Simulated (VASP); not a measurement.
# B2Ru (Pmmn) in VASP: further runs

Runs on B2Ru. Level: PBEsol. Tasks: single point.

Everything below comes from runs of VASP 6.6.1. Logs are shortened: lines on timing, memory, paths and dates and some standing lists are left out, and cuts for length are marked.

## 1. The cell of the first run

Symmetry: Pmmn, No. 59, orthorhombic system. Conventional cell: a = 2.852 Å, b = 4.623 Å, c = 4.023 Å, α = 90.00°, β = 90.00°, γ = 90.00°. Within 2.4 Å of B (site symmetry m) lie 3 B at 1.82 to 1.87 Å and 4 Ru at 2.16 to 2.26 Å. Ru (site symmetry mm2) has 8 B at 2.16 to 2.26 Å and 6 Ru at 2.85 to 2.98 Å within 3.0 Å.

## 2. Single point, PBEsol

File INCAR:

```
PREC = Accurate
ENCUT = 500
EDIFF = 1E-6
ISMEAR = 0
SIGMA = 0.1
LREAL = False
LASPH = True
NELM = 120
ALGO = Normal
ISIF = 2
LWAVE = False
LCHARG = False
GGA = PS
NBANDS = 29
GGA_COMPAT = False
```

File KPOINTS:

```
Automatic mesh
0
Gamma
  12 8 10
```

File POSCAR:

```
B2Ru
1.0
    2.8522702269      0.0000000000      0.0000000000
    0.0000000000      4.6230304472      0.0000000000
    0.0000000000      0.0000000000      4.0230439193
B Ru
4 2
Direct
    0.0000000000      0.8036908080      0.3625996667
    0.0000000000      0.1963091920      0.3625996667
    0.5000000000      0.3036908080      0.6374003333
    0.5000000000      0.6963091920      0.6374003333
    0.0000000000      0.0000000000      0.8487537103
    0.5000000000      0.5000000000      0.1512462897
```

Potentials or basis: VASP PAW PBE potentials, release 64 (B, Ru_pv).

Launch:

```bash
> cat potpaw_PBE.64/B/POTCAR potpaw_PBE.64/Ru_pv/POTCAR > POTCAR
> mpirun -np 1 vasp_std > vasp.out
```

OUTCAR:

```text
PREC = Accurate
   ENCUT = 500
   EDIFF = 1E-6
   ISMEAR = 0
   LREAL = False
   LASPH = True
   NELM = 120
   ISIF = 2
   GGA = PS

 ion  position               nearest neighbor table
   1  0.000  0.804  0.363-   2 1.82   4 1.87   4 1.87   5 2.16   6 2.17   6 2.17   5 2.26
   2  0.000  0.196  0.363-   1 1.82   3 1.87   3 1.87   5 2.16   6 2.17   6 2.17   5 2.26
   3  0.500  0.304  0.637-   4 1.82   2 1.87   2 1.87   6 2.16   5 2.17   5 2.17   6 2.26
   4  0.500  0.696  0.637-   3 1.82   1 1.87   1 1.87   6 2.16   5 2.17   5 2.17   6 2.26
   5  0.000  0.000  0.849-   1 2.16   2 2.16   3 2.17   4 2.17   3 2.17   4 2.17   1 2.26   2 2.26
                             6 2.98   6 2.98   6 2.98   6 2.98
   6  0.500  0.500  0.151-   3 2.16   4 2.16   1 2.17   2 2.17   1 2.17   2 2.17   3 2.26   4 2.26
                             5 2.98   5 2.98   5 2.98   5 2.98

  LATTYP: Found a simple orthorhombic cell.
 ALAT       =     2.8522702269
 B/A-ratio  =     1.4104708177
 C/A-ratio  =     1.6208248446

  Lattice vectors:

 A1 = (  -2.8522702269,   0.0000000000,   0.0000000000)
 A2 = (   0.0000000000,   0.0000000000,   4.0230439193)
 A3 = (   0.0000000000,   4.6230304472,   0.0000000000)

Analysis of symmetry for initial positions (statically):
=====================================================================
 Subroutine PRICEL returns:
 Original cell was already a primitive cell.

 Routine SETGRP: Setting up the symmetry group for a
 simple orthorhombic supercell.

 Subroutine GETGRP returns: Found  8 space group operations
 (whereof  4 operations were pure point group operations)
 out of a pool of  8 trial point group operations.

The static configuration has the point symmetry C_2v.
 The point group associated with its full space group is D_2h.

Analysis of symmetry for dynamics (positions and initial velocities):
=====================================================================
 Subroutine PRICEL returns:
 Original cell was already a primitive cell.

 Routine SETGRP: Setting up the symmetry group for a
 simple orthorhombic supercell.

 Subroutine GETGRP returns: Found  8 space group operations
 (whereof  4 operations were pure point group operations)
 out of a pool of  8 trial point group operations.

The dynamic configuration has the point symmetry C_2v.
 The point group associated with its full space group is D_2h.

 Subroutine INISYM returns: Found  8 space group operations
 (whereof  4 operations are pure point group operations),
 and found     1 'primitive' translations

----------------------------------------------------------------------------------------

                                     Primitive cell

  volume of cell :      53.0484

  direct lattice vectors                    reciprocal lattice vectors
     2.852270227  0.000000000  0.000000000     0.350597917  0.000000000  0.000000000
     0.000000000  4.623030447  0.000000000     0.000000000  0.216308331  0.000000000
     0.000000000  0.000000000  4.023043919     0.000000000  0.000000000  0.248568005

  length of vectors
     2.852270227  4.623030447  4.023043919     0.350597917  0.216308331  0.248568005

  position of ions in fractional coordinates (direct lattice)
     0.000000000  0.803690808  0.362599667
     0.000000000  0.196309192  0.362599667
     0.500000000  0.303690808  0.637400333
     0.500000000  0.696309192  0.637400333
     0.000000000  0.000000000  0.848753710
     0.500000000  0.500000000  0.151246290

  ion indices of the primitive-cell ions
   primitive index   ion index
                 1           1
                 2           2
                 3           3
                 4           4
                 5           5
                 6           6

----------------------------------------------------------------------------------------

 KPOINTS: Automatic mesh

Automatic generation of k-mesh.
 Grid dimensions read from file:
 generate k-points for:   12    8   10

 Generating k-lattice:

  Cartesian coordinates                     Fractional coordinates (reciprocal lattice)
     0.029216493  0.000000000  0.000000000     0.083333333  0.000000000  0.000000000
     0.000000000  0.027038541  0.000000000     0.000000000  0.125000000  0.000000000
     0.000000000  0.000000000  0.024856800     0.000000000  0.000000000  0.100000000

  Length of vectors
     0.029216493  0.027038541  0.024856800

  Shift w.r.t. Gamma in fractional coordinates (k-lattice)
     0.000000000  0.000000000  0.000000000

 Subroutine IBZKPT returns following result:
 ===========================================

 Found    210 irreducible k-points:

 Following reciprocal coordinates:
            Coordinates               Weight
  0.000000  0.000000  0.000000      1.000000
  0.083333  0.000000  0.000000      2.000000
  0.166667  0.000000  0.000000      2.000000
  0.250000  0.000000  0.000000      2.000000
  0.333333  0.000000  0.000000      2.000000
  0.416667  0.000000  0.000000      2.000000
[... 16 lines left out ...]
  0.083333  0.375000  0.000000      4.000000
  0.166667  0.375000  0.000000      4.000000
 [... further k-points ...]
   k-points           NKPTS =    210   k-points in BZ     NKDIM =    210   number of bands    NBANDS=     29
   number of dos      NEDOS =    301   number of ions     NIONS =      6
   total plane-waves  NPLWV =  25920
   dimension x,y,z NGX =    24 NGY =   36 NGZ =   30
   dimension x,y,z NGXF=    48 NGYF=   72 NGZF=   60
   ions per type =               4   2
   NGX,Y,Z   is equivalent  to a cutoff of  13.99, 12.95, 12.40 a.u.
   NGXF,Y,Z  is equivalent  to a cutoff of  27.98, 25.89, 24.79 a.u.
 SYSTEM =  unknown system
   PREC   = accura    normal or accurate (medium, high low for compatibility)
   ISTART =      0    job   : 0-new  1-cont  2-samecut
   ICHARG =      2    charge: 1-file 2-atom 10-const
   ISPIN  =      1    spin polarized calculation?
   LNONCOLLINEAR =      F non collinear calculations
   LSORBIT =      F    spin-orbit coupling
   LASPH  =      T    aspherical Exc in radial PAW
   ENCUT  =  500.0 eV  36.75 Ry    6.06 a.u.   5.20  8.43  7.33*2*pi/ulx,y,z
   NELM   =    120;   NELMIN=  2; NELMDL= -5     # of ELM steps
   EDIFF  = 0.1E-05   stopping-criterion for ELM
   LREAL  =      F    real-space projection
   EDIFFG = 0.1E-04   stopping-criterion for IOM
   NSW    =      0    number of steps for IOM
   IBRION =     -1    ionic relax: 0-MD 1-quasi-New 2-CG
   NFREE  =      0    steps in history (QN), initial steepest desc. (CG)
   ISIF   =      2    stress and relaxation
   ISYM   =      2    0-nonsym 1-usesym 2-fastsym
   POTIM  = 0.5000    time-step for ionic-motion
   TEBEG  =    0.0;   TEEND  =   0.0 temperature during run
   PSTRESS=    0.0 pullay stress
   NELECT =      40.0000    total number of electrons
   NUPDOWN=      -1.0000    fix difference up-down
   EMIN   =  10.00;   EMAX   =-10.00  energy-range for DOS
   EFERMI =   0.00;   METHOD = LEGACY
   ISMEAR =     0;   SIGMA  =   0.10  broadening in eV -4-tet -1-fermi 0-gaus
   EFERMI_NEDOS =   21; number of points for ismear=-14 and -15
   IALGO  =     38    algorithm
   IMIX   =      4    mixing-type and parameters
     AMIX     =   0.40;   BMIX     =  1.00
     AMIX_MAG =   1.60;   BMIX_MAG =  1.00
  volume/ion in A,a.u.               =       8.84        59.66
  Fermi-wavevector in a.u.,A,eV,Ry     =   1.490061  2.815807 30.208774  2.220282
  Thomas-Fermi vector in A             =   2.602891
   LORBIT       =      0    0 simple, 1 ext, 2 COOP (PROOUT), +10 PAW based schemes
   GGA     = PS    functional components
   LHFCALC =     F    Hartree Fock is set to
   AEXX    =    0.0000 exact exchange contribution
   IVDW    =     0    specifies the selected vdW correction
   LEPSILON=     F    determine dielectric tensor
   LRPA    =     F    only Hartree local field effects (RPA)
 non-spin polarized calculation
 Gauss-broadening in eV      SIGMA  =   0.10
  energy-cutoff  :      500.00
  volume of cell :       53.05
 maximum number of plane-waves:      1376
 NGX is ok and might be reduce to    24
   NGX = 11   NGY = 17   NGZ = 15

 number of electron      40.0000007 magnetization

 Free energy of the ion-electron system (eV)
  ---------------------------------------------------
  ext. energy  EPLUGINS =         0.00000000
  ---------------------------------------------------
  free energy    TOTEN  =       -50.41808688 eV

  energy without entropy =      -50.41084829  energy(sigma->0) =      -50.41446758

 E-fermi :  10.7019     XC(G=0): -13.3241

 val. band max:       10.6996849598   @ k =   0.3333   0.1250   0.3000
 cond. band min:      10.7023026406   @ k =   0.1667   0.1250   0.5000
 fundamental gap:      0.0026176807
 Fermi energy:        10.7018694589

 k-point     1 :       0.0000    0.0000    0.0000
  band No.  band energies     occupation
      1     -33.1422      2.00000
      2     -33.1009      2.00000
      3     -32.9221      2.00000
      4     -32.6749      2.00000
      5     -32.6158      2.00000
      6     -32.5471      2.00000
[... 21 lines left out ...]
     28      17.8343      0.00000
     29      18.3627      0.00000

 k-point     2 :       0.0833    0.0000    0.0000
  band No.  band energies     occupation
      1     -33.1394      2.00000
      2     -33.0997      2.00000
      3     -32.9154      2.00000
      4     -32.6765      2.00000
      5     -32.6366      2.00000
      6     -32.5707      2.00000
[... 21 lines left out ...]
     28      18.1254      0.00000
     29      18.6583      0.00000

 k-point     3 :       0.1667    0.0000    0.0000
  band No.  band energies     occupation
      1     -33.1317      2.00000
      2     -33.0969      2.00000
      3     -32.8963      2.00000
      4     -32.6926      2.00000
      5     -32.6819      2.00000
      6     -32.6348      2.00000
[... 638 lines left out ...]
      5     -32.6142      2.00000
      6     -32.5883      2.00000
[... 21 lines left out ...]
     28      18.7964      0.00000
     29      18.9530      0.00000

 k-point    24 :       0.1667    0.3750    0.0000
  band No.  band energies     occupation
      1     -33.1279      2.00000
      2     -33.1165      2.00000
      3     -32.8326      2.00000
      4     -32.7572      2.00000
      5     -32.6641      2.00000
      6     -32.6374      2.00000
[... 21 lines left out ...]
     28      18.9791      0.00000
     29      19.2008      0.00000

 [... further k-points ...]

------------------------ aborting loop because EDIFF is reached ----------------------------------------

  FORCE on cell =-STRESS in cart. coord.  units (eV):
  Direction    XX          YY          ZZ          XY          YZ          ZX
  --------------------------------------------------------------------------------------
  -------------------------------------------------------------------------------------
  Total        0.0705620      0.0874197      0.0653827      0.0000000      0.0000000      0.0000000
  in kB        2.1311256      2.6402649      1.9747015      0.0000000      0.0000000      0.0000000
  external PRESSURE =       2.2486973 kB  Pullay stress =       0.0000000 kB

 VOLUME and BASIS-vectors are now :
 -----------------------------------------------------------------------------
  energy-cutoff  :      500.00
  volume of cell :       53.05
      direct lattice vectors                 reciprocal lattice vectors
     2.852270227  0.000000000  0.000000000     0.350597917  0.000000000  0.000000000
     0.000000000  4.623030447  0.000000000     0.000000000  0.216308331  0.000000000
     0.000000000  0.000000000  4.023043919     0.000000000  0.000000000  0.248568005

 POSITION                                       TOTAL-FORCE (eV/Angst)
 -----------------------------------------------------------------------------------
      0.00000      3.71549      1.45875         0.000000      0.000913     -0.010271
      0.00000      0.90754      1.45875         0.000000     -0.000913     -0.010271
      1.42614      1.40397      2.56429        -0.000000      0.000913      0.010271
      1.42614      3.21906      2.56429        -0.000000     -0.000913      0.010271
      0.00000      0.00000      3.41457        -0.000000      0.000000      0.024635
      1.42614      2.31152      0.60847        -0.000000      0.000000     -0.024635
 -----------------------------------------------------------------------------------
    total drift:                                0.000000     -0.000000     -0.000000

  FREE ENERGIE OF THE ION-ELECTRON SYSTEM (eV)
  ---------------------------------------------------
  free  energy   TOTEN  =       -50.4180868784 eV

  energy  without entropy=      -50.4108482864  energy(sigma->0) =      -50.41446758
```

Wall time 6.2 min (1 thread of AMD EPYC 7R13, shared host); peak memory 0.35 GiB.

What came out:

```yaml
Free_energy: -50.4181 eV
Pressure: 0.2 GPa
Largest_force: 0.025 eV/Å
Band_gap_on_the_k_mesh: zero (bands 20 and 21 overlap by 1.41 eV)
```

Forces in eV/Å, atoms in the order of the input:
```
B    0.000  0.001 -0.010
B    0.000 -0.001 -0.010
B    0.000  0.001  0.010
B    0.000 -0.001  0.010
Ru   0.000  0.000  0.025
Ru   0.000  0.000 -0.025
```

Caveat: the PAW data sets were made with another functional, which shifts forces and pressure a little.

## 3. Single point, PBEsol

File INCAR:

```
ALGO = Normal
EDIFF = 1E-6
ENCUT = 500
GGA = PS
GGA_COMPAT = F
ISIF = 2
ISMEAR = -1
LASPH = T
LCHARG = T
LELF = T
LREAL = F
LVHAR = T
LWAVE = F
NBANDS = 29
NELM = 120
PREC = Accurate
SIGMA = 0.15
```

File KPOINTS:

```
k-points
0
Gamma
  12 8 10
```

File POSCAR:

```
B2Ru
1.0
    2.8537037745      0.0000000000      0.0000000000
    0.0000000000      4.6202694805      0.0000000000
    0.0000000000      0.0000000000      4.0237770902
B Ru
4 2
Direct
    0.0000000000      0.8036664136      0.3629673736
    0.0000000000      0.1963335864      0.3629673736
    0.5000000000      0.3036664136      0.6370326264
    0.5000000000      0.6963335864      0.6370326264
    0.0000000000      0.0000000000      0.8494296530
    0.5000000000      0.5000000000      0.1505703470
```

Potentials or basis: VASP PAW PBE potentials, release 64 (B, Ru_pv).

Launch:

```bash
> cat potpaw_PBE.64/B/POTCAR potpaw_PBE.64/Ru_pv/POTCAR > POTCAR
> mpirun -np 1 vasp_std > vasp.out
```

It took 6.4 min on 1 thread of AMD EPYC 7R13, shared host; peak memory 0.36 GiB.

It converged, with:

```
Free energy            : -50.4667 eV
Pressure               : 0.2 GPa
Largest force          : 0.024 eV/Å
Band gap on the k mesh : zero (bands 20 and 21 overlap by 1.39 eV)
```

Forces on the atoms (eV/Å):
```
B    0.000  0.001 -0.010
B    0.000 -0.001 -0.010
B    0.000  0.001  0.010
B    0.000 -0.001  0.010
Ru   0.000  0.000  0.024
Ru   0.000  0.000 -0.024
```

Levels at points of the mesh, in eV from the Fermi level:
```csv
k point,band 18,band 19,band 20,band 21,band 22,band 23
"(0.00, 0.00, 0.00)",-2.14,-1.80,-1.16,0.03,1.87,4.12
"(0.50, 0.00, 0.00)",-2.26,0.60,0.60,1.75,1.75,1.79
"(0.00, 0.50, 0.00)",-2.93,-2.26,-2.26,2.35,2.35,2.60
"(0.50, 0.50, 0.00)",-3.79,-0.28,-0.28,1.53,1.53,3.52
"(0.00, 0.00, 0.50)",-2.49,-1.88,-1.85,-0.49,0.81,2.92
"(0.50, 0.00, 0.50)",-3.02,-0.17,-0.17,-0.16,-0.16,1.13
"(0.00, 0.50, 0.50)",-2.69,-1.38,-1.38,0.43,0.43,2.74
"(0.50, 0.50, 0.50)",-3.14,-2.52,-2.52,0.96,0.96,1.10
```

Caveat: the PAW data sets were made with another functional, which shifts forces and pressure a little.

## 4. Single point, PBEsol, collinear spin, ferromagnetic start

This run uses another cell than the first one, of 8.97 Å³/atom.

File INCAR:

```
  ALGO = Normal
  EDIFF = 1E-6
  ENCUT = 500
  GGA = PS
  GGA_COMPAT = F
  ISIF = 2
  ISMEAR = 0
  ISPIN = 2
  LASPH = T
  LCHARG = F
  LMAXMIX = 4
  LORBIT = 11
  LREAL = F
  LWAVE = F
  MAGMOM = 0 0 0 0 1 1
  NBANDS = 33
  NELM = 200
  PREC = Accurate
  SIGMA = 0.1
```

File KPOINTS:

```
k-points
0
Gamma
  6 4 4
```

File POSCAR:

```
B2Ru
1.0
    2.8650000000      0.0000000000      0.0000000000
    0.0000000000      4.6450000000      0.0000000000
    0.0000000000      0.0000000000      4.0450000000
B Ru
4 2
Direct
    0.0000000000      0.8090000000      0.3610000000
    0.0000000000      0.1910000000      0.3610000000
    0.5000000000      0.3090000000      0.6390000000
    0.5000000000      0.6910000000      0.6390000000
    0.0000000000      0.0000000000      0.8492000000
    0.5000000000      0.5000000000      0.1508000000
```

Launch:

```bash
> cat potpaw_PBE.64/B/POTCAR potpaw_PBE.64/Ru_pv/POTCAR > POTCAR
> mpirun -np 1 vasp_std > vasp.out
```

It took 2.6 min on 1 thread of AMD EPYC 7R13, shared host; peak memory 0.24 GiB.

Results (log left out):

```
Free energy                                           : -50.3894 eV
Pressure                                              : -4.5 GPa
Largest force                                         : 0.534 eV/Å
Band gap on the k mesh                                : zero (filled and empty bands overlap)
Net moment                                            : 0.00 μB per cell
Valence electrons inside the program's atomic spheres : B 1.88; Ru 12.89
```

Forces in eV/Å, atoms in the order of the input:
```
B    0.000 -0.522  0.114
B    0.000  0.522  0.114
B    0.000 -0.522 -0.114
B    0.000  0.522 -0.114
Ru   0.000  0.000 -0.339
Ru   0.000  0.000  0.339
```

Stress tensor (GPa, compression positive):
```
-7.18  0.00  0.00
 0.00 -1.79  0.00
 0.00  0.00 -4.60
```

Levels at points of the mesh, in eV from the Fermi level:
Spin up:
| k point | band 18 | band 19 | band 20 | band 21 | band 22 | band 23 |
| --- | --- | --- | --- | --- | --- | --- |
| (0.00, 0.00, 0.00) | -2.18 | -1.73 | -1.07 | 0.02 | 1.79 | 3.87 |
| (0.50, 0.00, 0.00) | -2.22 | 0.61 | 0.61 | 1.71 | 1.71 | 1.76 |
| (0.00, 0.50, 0.00) | -2.92 | -2.15 | -2.15 | 2.23 | 2.23 | 2.60 |
| (0.50, 0.50, 0.00) | -3.67 | -0.28 | -0.28 | 1.44 | 1.44 | 3.45 |
| (0.00, 0.00, 0.50) | -2.28 | -1.87 | -1.84 | -0.70 | 0.85 | 2.92 |
| (0.50, 0.00, 0.50) | -2.99 | -0.19 | -0.19 | -0.13 | -0.13 | 1.15 |
| (0.00, 0.50, 0.50) | -2.67 | -1.30 | -1.30 | 0.32 | 0.32 | 2.84 |
| (0.50, 0.50, 0.50) | -3.13 | -2.35 | -2.35 | 0.99 | 0.99 | 1.10 |
Spin down:
```
           k point  band 17  band 18  band 19  band 20  band 21  band 22  band 23  band 24
(0.00, 0.00, 0.00)    -3.02    -2.18    -1.73    -1.07     0.02     1.79     3.87     4.37
(0.50, 0.00, 0.00)    -2.22    -2.22     0.61     0.61     1.71     1.71     1.76     1.76
(0.00, 0.50, 0.00)    -2.92    -2.92    -2.15    -2.15     2.23     2.23     2.60     2.60
(0.50, 0.50, 0.00)    -3.67    -3.67    -0.28    -0.28     1.44     1.44     3.45     3.45
(0.00, 0.00, 0.50)    -2.49    -2.28    -1.87    -1.84    -0.70     0.85     2.92     4.25
(0.50, 0.00, 0.50)    -2.99    -2.99    -0.19    -0.19    -0.13    -0.13     1.15     1.15
(0.00, 0.50, 0.50)    -2.67    -2.67    -1.30    -1.30     0.32     0.32     2.84     2.84
(0.50, 0.50, 0.50)    -3.13    -3.13    -2.35    -2.35     0.99     0.99     1.10     1.10
```

Caveat: the k points lie up to 0.39 Å⁻¹ apart, too coarse for converged energies and pressures of a metal; the PAW data sets were made with another functional, which shifts forces and pressure a little.

## 5. Overview

| spin | cell | k mesh | smearing | gap on the mesh (eV) | pressure (GPa) | largest force (eV/Å) |
| --- | --- | --- | --- | --- | --- | --- |
| off | a = 2.852, b = 4.623, c = 4.023 Å, 6 atoms, atomic positions A | 12 × 8 × 10 | gaussian 0.1 eV | none | 0.2 | 0.02 |
| off | a = 2.854, b = 4.620, c = 4.024 Å, 6 atoms, atomic positions B | 12 × 8 × 10 | fermi-dirac 0.15 eV | none | 0.2 | 0.02 |
| collinear, ferromagnetic start | a = 2.865, b = 4.645, c = 4.045 Å, 6 atoms, atomic positions C | 6 × 4 × 4 | gaussian 0.1 eV | none | -4.5 | 0.53 |

Alike in all rows: task single point; level PBEsol; potentials or basis VASP PAW PBE potentials, release 64 (B, Ru_pv); cutoff (eV) 500.

Caveats: some runs use coarse meshes; the PAW data sets were made with another functional, which shifts forces and pressure a little.

Absolute energies hang on the potentials; compare differences alone.

The gap in the log of VASP goes by the Fermi energy; the results here count the filled bands.